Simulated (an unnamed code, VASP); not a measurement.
# Ta24Al24O95 (V_O1) in two plane-wave programs

One calculation is typed for both programs; each brings its own data sets. How far apart do they land? The cell is taken from a series of runs on this material, whose earlier steps may have relaxed, scaled, displaced or heated it; both programs get it as it stands.

Program: the unnamed code. Level of theory: plane waves, with VASP 6.6.1 beside it; LDA. Results are calculated unless marked as measured.

## Step 1: The structure

The cell holds 143 atoms: 24 Ta, 24 Al and 95 O. Its edges and angles: a = 11.250 Å, b = 12.622 Å, c = 12.806 Å, α = 106.9°, β = 90.0°, γ = 107.3°. It derives from TaAlO4 (TaAlO4 (C2/m)). Nearest the centre at fractional (0.314, 0.442, 0.567): Al27 at 1.79 Å, Ta16 at 1.87 Å, Ta1 at 2.25 Å, O56 at 2.49 Å, O99 at 2.49 Å, O61 at 2.59 Å, O49 at 2.78 Å, O80 at 2.78 Å. The cell carries charge +1.

## Step 2: unnamed code: single point, LDA

The unnamed code runs on its default PAW (the set named soft_2) files.

With cell and atoms fixed, the geometry can't cause a difference; cores, projectors, grids and the points listed under the comparison can.

input.yaml

```yaml
crystal:
  lattice:
    - [0.0, -11.24972198, 0.0]
    - [-12.05177286, 3.74990733, -0.00203299]
    - [3.90277822, 0.0, -12.1971294]
  atoms:
    - { symbol: Ta, position: [0.29824147214, 0.39466722541, 0.38316444037] }
    - { symbol: Ta, position: [0.03588726586, 0.10701026226, 0.11597696839] }
    - { symbol: Al, position: [0.26668872519, 0.29975492731, 0.0885935479] }
    - { symbol: Al, position: [0.06650866449, 0.20271516759, 0.41103007284] }
[... 3 atom lines left out ...]
    - { symbol: O, position: [0.02092263796, 0.05942328495, 0.43292655962] }
    - { symbol: O, position: [0.05008799247, 0.14432421652, 0.26367376206] }
[... 2 atom lines left out ...]
    - { symbol: O, position: [0.24774767681, 0.24318164291, 0.43277902703] }
[... 3 atom lines left out ...]
    - { symbol: Al, position: [0.06709814757, 0.20121515273, 0.91002312943] }
    - { symbol: O, position: [0.11972978463, 0.35849039824, 0.89721435118] }
[... 6 atom lines left out ...]
    - { symbol: Ta, position: [0.29829354464, 0.89497157244, 0.38365112127] }
[... 1 atom line left out ...]
    - { symbol: Al, position: [0.26691565668, 0.79948010385, 0.08899907131] }
    - { symbol: Al, position: [0.06715655461, 0.70165540383, 0.40998023111] }
[... 3 atom lines left out ...]
    - { symbol: O, position: [0.01958926351, 0.55871751998, 0.43281122751] }
[... 2 atom lines left out ...]
    - { symbol: O, position: [0.08795584195, 0.76325791611, 0.07055012815] }
    - { symbol: O, position: [0.24577884637, 0.73784661169, 0.42840042845] }
[... 2 atom lines left out ...]
    - { symbol: Al, position: [0.2670356577, 0.79973025773, 0.588737732] }
    - { symbol: Al, position: [0.06705224075, 0.70128197639, 0.9101672654] }
    - { symbol: O, position: [0.11979521033, 0.85898078226, 0.89833444221] }
[... 2 atom lines left out ...]
    - { symbol: O, position: [0.01931343565, 0.55826208204, 0.9327390314] }
[... 5 atom lines left out ...]
    - { symbol: Ta, position: [0.3687969326, 0.10660574585, 0.11566019177] }
[... 2 atom lines left out ...]
    - { symbol: O, position: [0.45327916662, 0.36071519469, 0.40021132217] }
    - { symbol: O, position: [0.5472662394, 0.14233700462, 0.10150386765] }
    - { symbol: O, position: [0.6473800148, 0.44274725127, 0.06660560127] }
[... 1 atom line left out ...]
    - { symbol: O, position: [0.37938946317, 0.14391176808, 0.2633766852] }
[... 1 atom line left out ...]
    - { symbol: O, position: [0.42096655285, 0.26297616128, 0.0702147765] }
[... 2 atom lines left out ...]
    - { symbol: Ta, position: [0.36891916981, 0.10702278635, 0.6154421966] }
    - { symbol: Al, position: [0.60078864381, 0.30034864274, 0.58954840461] }
[... 4 atom lines left out ...]
    - { symbol: O, position: [0.35318491002, 0.05782149048, 0.93245486965] }
[... 5 atom lines left out ...]
    - { symbol: Ta, position: [0.368690124, 0.60604223834, 0.11537651763] }
[... 2 atom lines left out ...]
    - { symbol: O, position: [0.45278035921, 0.85873502504, 0.397540541] }
[... 3 atom lines left out ...]
    - { symbol: O, position: [0.3801784854, 0.64042645147, 0.26275240647] }
[... 2 atom lines left out ...]
    - { symbol: O, position: [0.57932176695, 0.73758192219, 0.42835651145] }
[... 3 atom lines left out ...]
    - { symbol: Al, position: [0.39971256402, 0.69924515659, 0.90826725292] }
[... 2 atom lines left out ...]
    - { symbol: O, position: [0.64695205586, 0.94270643472, 0.56644152443] }
[... 2 atom lines left out ...]
    - { symbol: O, position: [0.61904229668, 0.85761826979, 0.73577556284] }
    - { symbol: O, position: [0.42070291889, 0.7622232612, 0.5682397437] }
[... 4 atom lines left out ...]
    - { symbol: Al, position: [0.73374603962, 0.20120294824, 0.40963356609] }
[... 5 atom lines left out ...]
    - { symbol: O, position: [0.95379608147, 0.35897924997, 0.23657351588] }
[... 1 atom line left out ...]
    - { symbol: O, position: [0.91278241446, 0.23821772883, 0.42863577438] }
    - { symbol: Ta, position: [0.96471346854, 0.39448152395, 0.88386629742] }
[... 1 atom line left out ...]
    - { symbol: Al, position: [0.93274227964, 0.30037256463, 0.58960629928] }
[... 8 atom lines left out ...]
    - { symbol: O, position: [0.91263904077, 0.23774160958, 0.92882893065] }
[... 2 atom lines left out ...]
    - { symbol: Al, position: [0.93333469343, 0.79993945833, 0.08945456135] }
[... 2 atom lines left out ...]
    - { symbol: O, position: [0.88083421462, 0.64244692842, 0.10097083654] }
[... 5 atom lines left out ...]
    - { symbol: O, position: [0.91291393828, 0.73858556381, 0.42935405492] }
[... 8 atom lines left out ...]
    - { symbol: O, position: [0.71436882345, 0.64220348921, 0.76276682726] }
[... 2 atom lines left out ...]
    - { symbol: O, position: [0.91274753529, 0.73815785036, 0.928956909] }
  host:
    repeats: [3, 2, 2]
    atoms:
      - { symbol: Ta, position: [0.89406286, 0.78812572, 0.76801981] }
      - { symbol: Ta, position: [0.10593714, 0.21187428, 0.23198019] }
      # ... 10 more atoms of the perfect host
total_charge: 1
basis:
  ecutwfc: 420
  xc_grid: 2
hamiltonian:
  xc: lda
kpoints:
  mp_grid: { grid: [1, 1, 1] }
magnetization:
  spin_polarized: true
  initial_magnetization: 1
  spin_locking: { lock_magnetization: hard }
scf:
  occupations: { method: fermi_dirac, width: 0.01 }
  max_iter: 60
output:
  forces: true
  charged_corrections:
    epsilon: [[3.73, 0.0, 0.13], [0.0, 4.06, 0.0], [0.13, 0.0, 3.92]]
    static_epsilon: [[9.93, 0.0, 0.99], [0.0, 13.23, 0.0], [0.99, 0.0, 9.87]]
    defect_position: [0.31406, 0.44218, 0.56699]
checkpoint:
  read: "../qp1_M1.relax_smeared.run"
  write: "../cc1.qp1_M1.l0.25.run"
  compress: false
  write_wavefunctions: false
  write_every: 100000
```

Launch:

```sh
> dft run input.yaml --threads 4 --pin off --max-ram 15073MiB --backend cpu --events-out ev --progress --plain --runs-dir out
```

Numbers of over 12 decimals in the logs are rounded to 6 here.

The program printed:

```text
Warning: checkpoint.read: the run can stay near the saved state's solution: 143 site(s) moved relative to the saved geometry (max |Δs| = 1.627e-2 fractional); the SCF starts from the saved state under `checkpoint.density_extrapolation: transplant`, in force with no word given; its orbitals are not used off its sites. A run without `checkpoint.read` takes nothing of the state. A lower free energy from it at the same positions (and U, V and field ramp, if any), with starting moments typed, shows a solution that this start missed, and an equal or higher one rules none out (checkpoint.read, Limitations, in the input reference)
Engine: dft, aarch64-unknown-linux-gnu
Pseudopotentials: kind: paw
Pseudopotential: Ta, paw, valence charge 13, recommended cutoff 420 eV (normal), Ta.paw
Pseudopotential: Al, paw, valence charge 3, recommended cutoff 420 eV (normal), Al.paw
Pseudopotential: O, paw, valence charge 6, recommended cutoff 420 eV (normal), O.paw
Functional definition: SPW92
  exchange = slater_x
  correlation = pw_c
Crystal: 143 atoms, lattice volume = 1653.765 Å³
Basis set: ecut = 420 eV, 32329 PW (Γ), exchange–correlation on 160×180×180 points (8 copies of the dense FFT grid, shifted against one another)
Bands: 620, of which v1, the nominal top of the filled ones, is band 477 counted from 1 (476 counted from 0)
Symmetry: 1 space group operations
Space group: P1 (ITA 1), of the structure as read, at distance tolerance 1.2e-4 Å
Magnetic group: BNS 1.1 (UNI 1), of the structure as read, at distance tolerance 1.2e-4 Å
k-points: 1
Non-local potential: Ta, projectors of the file, l = 0: 3, l = 1: 2, l = 2: 2, l = 3: 1
Non-local potential: Al, projectors of the file, l = 0: 2, l = 1: 2, l = 2: 1
Non-local potential: O, projectors of the file, l = 0: 2, l = 1: 2, l = 2: 1
PAW form: soft (Blöchl's): semilocal exchange-correlation on the pseudo side does not see the compensation charge
PAW frozen core: Ta, regenerated for the run's functional, and the local potential with it (the file was generated under x = pbe(κ = 0.804, μ = 0.219515), c = pbe(β = 0.066725))
PAW frozen core: Al, regenerated for the run's functional, and the local potential with it (the file was generated under x = pbe(κ = 0.804, μ = 0.219515), c = pbe(β = 0.066725))
PAW frozen core: O, regenerated for the run's functional, and the local potential with it (the file was generated under x = pbe(κ = 0.804, μ = 0.219515), c = pbe(β = 0.066725))
PAW one-centre angular grid: Ta, 590 points (default); XC on 64 Gauss nodes
PAW one-centre angular grid: Al, 110 points (default); XC on 64 Gauss nodes
PAW one-centre angular grid: O, 110 points (default); XC on 64 Gauss nodes
Initial density: read from a saved state, or passed on in memory by an earlier SCF of this step, an earlier step, the calling program or the single point that the run made first, carried with its atoms to this geometry
Starting moments: Σ|m| = 1 μB on 143 of 143 sites; this step starts from the density that it was given
Initial wavefunctions: pseudopotential atomic-orbital guess
Functional: x = slater, c = lda
iter 1 solved again at ethr=3.32e-5 eV; its pass at ethr=3.10e-3 eV (dr2=3.16e-1 eV) is discarded
SCF iter   1: F=—  HF=-297639.703857 eV  |F-HF|=—  |Δ(HF+E_count)|=         —  Δρ=2.75e-3 (↑2.75e-3 ↓2.65e-3)  dr2=3.15e-1  dr2_m=1.07e-2  M=1.000 μB ∫|m|=1.067 μB  β_m=0.30  ethr=3.32e-5  ⟨swp⟩=7.0  Hψ=7334  notcnv=0
preconditioner: auto → Resta (q_TF=auto, 2.489 Å⁻¹)  ε∞=4.7  [insulator: Δε(μ)=1.981 eV  Ē_g=13.146 eV  σ=0.010 eV  W_gap=1.00  n_scr=426 (ndim 8)  ℏωp=25.2 eV  f_vac=0.090  D(μ)=0.00/eV (n_scr^D=0)  ε∞_Penn≈4.7]
spin=Collinear: Resta preconditioning applied to the charge; magnetization (m = ρ↑ − ρ↓) channel mixes plain (no charge-response kernel on spin).
SCF iter   2: F=—  HF=-297639.654441 eV  |F-HF|=—  |Δ(HF+E_count)|=   4.94e-2  Δρ=1.83e-3 (↑1.83e-3 ↓1.73e-3)  dr2=1.29e-1  dr2_m=5.23e-3  M=1.000 μB ∫|m|=1.064 μB  β_m=0.53  ethr=3.31e-5  ⟨swp⟩=3.0  Hψ=2508  notcnv=0
SCF iter   3: F=—  HF=-297639.623753 eV  |F-HF|=—  |Δ(HF+E_count)|=   3.07e-2  Δρ=5.88e-4 (↑5.66e-4 ↓5.88e-4)  dr2=1.95e-2  dr2_m=2.69e-4  M=1.000 μB ∫|m|=1.060 μB  β_m=0.52  ethr=1.36e-5  ⟨swp⟩=6.0  Hψ=2787  notcnv=0
SCF iter   4: F=—  HF=-297639.619811 eV  |F-HF|=—  |Δ(HF+E_count)|=   3.94e-3  Δρ=1.53e-4 (↑1.53e-4 ↓1.42e-4)  dr2=1.96e-3  dr2_m=1.23e-5  M=1.000 μB ∫|m|=1.058 μB  β_m=0.71  ethr=2.05e-6  ⟨swp⟩=2.5  Hψ=2386  notcnv=0  defer=37
SCF iter   5: F=—  HF=-297639.619366 eV  |F-HF|=—  |Δ(HF+E_count)|=   4.45e-4  Δρ=8.65e-5 (↑8.57e-5 ↓8.65e-5)  dr2=5.28e-4  dr2_m=1.66e-6  M=1.000 μB ∫|m|=1.058 μB  β_m=0.64  ethr=2.06e-7  ⟨swp⟩=2.0  Hψ=2063  notcnv=0  defer=37
[...]
k-point 0 ↓: bands = [... 473 lower, 6.5067, 6.5752, 6.5912, 8.4691, 10.0054, 10.6216, 10.8328, 10.9462, ... 139 higher]
```

Run time: 1.8 min. Hardware: 4 threads of Arm Neoverse V1, shared host; peak memory 4.7 GiB.

## Step 3: VASP: single point, LDA

The same cell, functional (in two slightly different forms), mesh and smearing now go to VASP, with its own data sets.

Lines of VASP's logs that name or quote its potential files are left out.

INCAR

```
SYSTEM = Ta24Al24O95
PREC = Accurate
ENCUT = 520
EDIFF = 1E-06
NELM = 200
ISMEAR = -1
SIGMA = 0.01
LREAL = Auto
ALGO = Normal
GGA = PW92
NELECT = 905
NBANDS = 552
ISPIN = 2
MAGMOM = 0.01 0 0 0 0 0 0 -0 0 0 -0 0 0 0 -0 0.09 0 0 -0 0 0 0 0 -0 0 -0 0.01 -0 0 0 -0 0 0 -0 -0 -0 0 0 -0 0 0 0 -0 0 0 0 0 0 0.01 0 0 0 0 0.02 0 0.03 0 -0 0 -0 0.02 0.01 0 0 -0 0 -0 0 0 0 0 -0 -0 0 0 -0 0 -0 -0 0.01 -0 -0 0 0 0 0 0 0 0 0 -0 -0 -0 0.01 0 0 -0 0 0.02 0 0 -0 0 -0 -0 0 0 -0.01 0 0.04 -0 0 0 -0 0 0 0 0 0 0 0 0 0 -0 -0 0 0 0 0 0 -0 0 -0 0 0 -0 -0 0 0 -0 -0 -0 -0
LASPH = .TRUE.
LMAXMIX = 4
LORBIT = 11
LWAVE = .FALSE.
LCHARG = .FALSE.
ISIF = 2
NUPDOWN = 1
GGA_COMPAT = .FALSE.
```

POSCAR

```
Ta24Al24O95
1.0
    0.0000000000    -11.2497219756      0.0000000000
  -12.0517728624      3.7499073252     -0.0020329923
    3.9027782187      0.0000000000    -12.1971294045
Ta Al O
24 24 95
Direct
    0.2982414721      0.3946672254      0.3831644404
    0.0358872659      0.1070102623      0.1159769684
    0.2981900145      0.3944737811      0.8828384416
    0.0359472646      0.1072964069      0.6157109145
[... 3 atom lines left out ...]
    0.0355711173      0.6067628340      0.6157052583
    0.6318561306      0.3950154227      0.3837814633
[... 2 atom lines left out ...]
    0.3689191698      0.1070227863      0.6154421966
[... 3 atom lines left out ...]
    0.3683984452      0.6051787520      0.6147461641
    0.9648503737      0.3950400916      0.3838374212
[... 6 atom lines left out ...]
    0.7023503010      0.6067240409      0.6156412973
[... 1 atom line left out ...]
    0.0665086645      0.2027151676      0.4110300728
    0.2677213698      0.3028739546      0.5896634192
[... 3 atom lines left out ...]
    0.2670356577      0.7997302577      0.5887377320
[... 2 atom lines left out ...]
    0.4019550407      0.2025229402      0.4107954021
    0.6007886438      0.3003486427      0.5895484046
[... 2 atom lines left out ...]
    0.4001906792      0.7008822975      0.4095425602
    0.5993613992      0.7995065103      0.5886442921
    0.3997125640      0.6992451566      0.9082672529
[... 2 atom lines left out ...]
    0.9327422796      0.3003725646      0.5896062993
[... 5 atom lines left out ...]
    0.1206278331      0.3608900164      0.4004067076
[... 2 atom lines left out ...]
    0.0209226380      0.0594232849      0.4329265596
    0.0500879925      0.1443242165      0.2636737621
    0.2871919860      0.3614411155      0.2360432299
[... 1 atom line left out ...]
    0.2477476768      0.2431816429      0.4327790270
[... 1 atom line left out ...]
    0.2147527716      0.1440644499      0.6021104906
[... 2 atom lines left out ...]
    0.2883291118      0.3649545579      0.7351169208
    0.0881175691      0.2650370644      0.5712323505
[... 4 atom lines left out ...]
    0.0195892635      0.5587175200      0.4328112275
[... 5 atom lines left out ...]
    0.2145245977      0.6397062998      0.6010644642
[... 2 atom lines left out ...]
    0.0472514665      0.6422764741      0.7628385628
[... 3 atom lines left out ...]
    0.4532791666      0.3607151947      0.4002113222
[... 2 atom lines left out ...]
    0.3521087952      0.0591892568      0.4326828909
[... 3 atom lines left out ...]
    0.5793588639      0.2381613960      0.4285430315
[... 2 atom lines left out ...]
    0.6491827231      0.4429814936      0.5664582963
[... 2 atom lines left out ...]
    0.6205908904      0.3592757075      0.7366079530
    0.4218914148      0.2649061960      0.5710935963
[... 4 atom lines left out ...]
    0.3525309740      0.5578162189      0.4352409817
[... 5 atom lines left out ...]
    0.5452600533      0.6395807666      0.6010125404
[... 1 atom line left out ...]
    0.3525504283      0.5577894235      0.9332820971
    0.3773024583      0.6321540097      0.7612174142
[... 1 atom line left out ...]
    0.4207029189      0.7622232612      0.5682397437
[... 8 atom lines left out ...]
    0.9127824145      0.2382177288      0.4286357744
[... 2 atom lines left out ...]
    0.9794181214      0.4430200200      0.5665294596
[... 2 atom lines left out ...]
    0.9522540379      0.3592348569      0.7366660660
[... 5 atom lines left out ...]
    0.6863547467      0.5586919582      0.4327711699
[... 8 atom lines left out ...]
    0.7143688235      0.6422034892      0.7627668273
[... 2 atom lines left out ...]
    0.9127475353      0.7381578504      0.9289569090
```

KPOINTS

```
Automatic mesh
0
Gamma
1 1 1
0 0 0
```

Potentials, in the order of the species: Ta_pv, Al and O (LDA family, release 64).

Launch:

```sh
> export OMP_NUM_THREADS=4
> mpirun -np 1 vasp_gam
```

The program printed:

```text
[banner, memory and clock lines left out]
running    1 mpi-ranks, on    1 nodes
[...]
Offloading initialized ...    1 GPUs detected
[...]
|                                                                             |
|               ----> ADVICE to this user running VASP <----                  |
|                                                                             |
|     You enforced a specific xc type in the INCAR file but a different       |
|     [... a line on the potential file left out ...]
|     I HOPE YOU KNOW WHAT YOU ARE DOING!                                     |
|                                                                             |

 LDA part: xc-table for (Slater(with rela. corr.)+PW92), standard interpolation
 POSCAR, INCAR and KPOINTS ok, starting setup
[...]
entering main loop
       N       E                     dE             d eps       ncg     rms          rms(c)
DAV:   1     0.114883579980E+05    0.11488E+05   -0.54795E+05  2208   0.172E+03
DAV:   2    -0.236923947792E+03   -0.11725E+05   -0.11202E+05  2912   0.482E+02
DAV:   3    -0.157831022440E+04   -0.13414E+04   -0.13269E+04  2432   0.174E+02
DAV:   4    -0.161844989365E+04   -0.40140E+02   -0.39925E+02  2584   0.307E+01
DAV:   5    -0.161923236877E+04   -0.78248E+00   -0.78003E+00  2560   0.427E+00BRMIX: very serious problems
 the old and the new charge density differ
 old charge density:   906.00000 new  905.00000
    0.197E+02
DAV:   6    -0.139148611793E+04    0.22775E+03   -0.10788E+03  2616   0.523E+01    0.750E+01
DAV:   7    -0.138739950597E+04    0.40866E+01   -0.72971E+01  2512   0.141E+01    0.442E+01
DAV:   8    -0.138526249791E+04    0.21370E+01   -0.81695E+00  2560   0.571E+00    0.463E+00
DAV:   9    -0.138509963074E+04    0.16287E+00   -0.10862E+00  2544   0.220E+00    0.181E+00
[...]
DAV:  17    -0.138510116589E+04   -0.19293E-05   -0.20567E-05  2456   0.856E-03    0.942E-03
DAV:  18    -0.138510116485E+04    0.10326E-05   -0.34939E-06  1992   0.385E-03    0.484E-03
DAV:  19    -0.138510116451E+04    0.34055E-06   -0.30995E-06  1792   0.365E-03
   1 F= -.13851012E+04 E0= -.13851012E+04  d E =-.134771E-13  mag=     1.0000
```

Hardware: 1 × NVIDIA H100 80GB HBM3 (shared with other runs) with 1 MPI rank × 4 threads of AMD EPYC 7R13 (Zen 3), shared host.

From OUTCAR (step 3):

```text
 magnetization (x)
# of ion       s       p       d       tot
------------------------------------------
    1        0.001   0.011   0.018   0.030
    2        0.000   0.000   0.000   0.000
    3        0.000   0.001   0.005   0.006
    4        0.000   0.000   0.001   0.001
    5        0.000  -0.000   0.000   0.000
    6       -0.000   0.000   0.000   0.000
[...]
141        0.000  -0.000   0.000  -0.000
  142        0.000  -0.000   0.000  -0.000
  143        0.000  -0.000   0.000  -0.000
--------------------------------------------------
tot          0.056   0.202   0.227   0.484
```

The run ends at a pressure of -0.14 GPa, with forces up to 2.2 eV/Å.

## Step 4: Differences

Known differences besides the potentials themselves: VASP starts from the moments at which the unnamed code ended; the two LDA forms differ slightly; the cutoff is 420 eV in the unnamed code and 520 eV in VASP (PREC = Accurate, projectors in real space); VASP's log shows a relativistic correction to its local exchange, the unnamed code's none; site moments are counted in spheres of each program's own size. Total energies have different zeros and are not compared.

Compared:

```csv
quantity,unnamed code,VASP,difference
"total moment, fixed by the input (μB)",1.00,1.00,0.00
moment on Ta16 (μB),0.09,0.26,-0.17
```

Forces on 9 of the 143 atoms, those with the largest forces and the largest differences (eV/Å; atoms numbered as in POSCAR):

```
atom        unnamed x, y, z           VASP x, y, z
 Ta1    0.043, 0.003, 2.314    0.096, 0.004, 2.170
 Ta3   0.200, 0.004, -0.662   0.266, 0.006, -0.751
Ta16  -1.633, 0.000, -0.359  -1.530, 0.000, -0.194
Al27   2.085, 0.008, -0.317   2.067, 0.007, -0.299
 O54   0.046, 0.000, -1.001  0.028, -0.002, -0.797
 O61  -0.517, -0.002, 0.834  -0.551, -0.002, 0.997
 O76   0.003, -0.068, 0.187  0.023, -0.066, -0.007
O108   -0.058, 0.000, 0.789  -0.032, -0.003, 0.583
O110   0.702, 0.004, -0.552   0.653, 0.005, -0.556
```

The forces differ by 65 meV/Å r.m.s., which is 26.6 % of the r.m.s. force of 0.244 eV/Å (both taken over all components). The cell carries a charge of +1 e against a uniform background, so its pressure also hangs on how the neutralising background is counted, and in a defect's cell a gap may be the spacing between its levels. The two runs ended with unlike total or site moments, perhaps in different magnetic states; the other differences may follow from that, so they don't measure the programs' precision.

## Step 5: Summary of results

| Quantity | Value |
| --- | --- |
| difference in moment on Ta16 (single point, LDA) | -0.17 μB |
| r.m.s. force difference (single point, LDA) | 27 % of the r.m.s. force |

The r.m.s. force difference is 27 % of the r.m.s. force (single point, LDA), beyond the 3 % picked in this series as the mark of a large difference. The data sets hold unlike numbers of valence electrons (953 in the unnamed code and 905 in VASP), so part of the differences may come from the potentials. The runs of the single point, LDA pair ended with unlike moments, so it says little about numerical agreement. By the marks of this series, far apart in the single point, LDA pair: the r.m.s. force difference, 27 % of the r.m.s. force. What causes the difference of the single point, LDA pair stays open here. How closely two codes agree says nothing of how well the functional describes the real material.

[Lines on the potential files, build, host, timing and source positions are cut from VASP's logs without a mark.]

[Logs are printed without paths, hosts, clocks, repeated set-up lines and the standing remarks that a program may print on its own settings, such as how far it seeks lower states.]

[Hosts, paths, dates, database ids (printed as entryN), source tags and the programs' standing remarks are cut or masked in the printed files.]

[VASP runs that did not converge can be left out without a line of their own.]
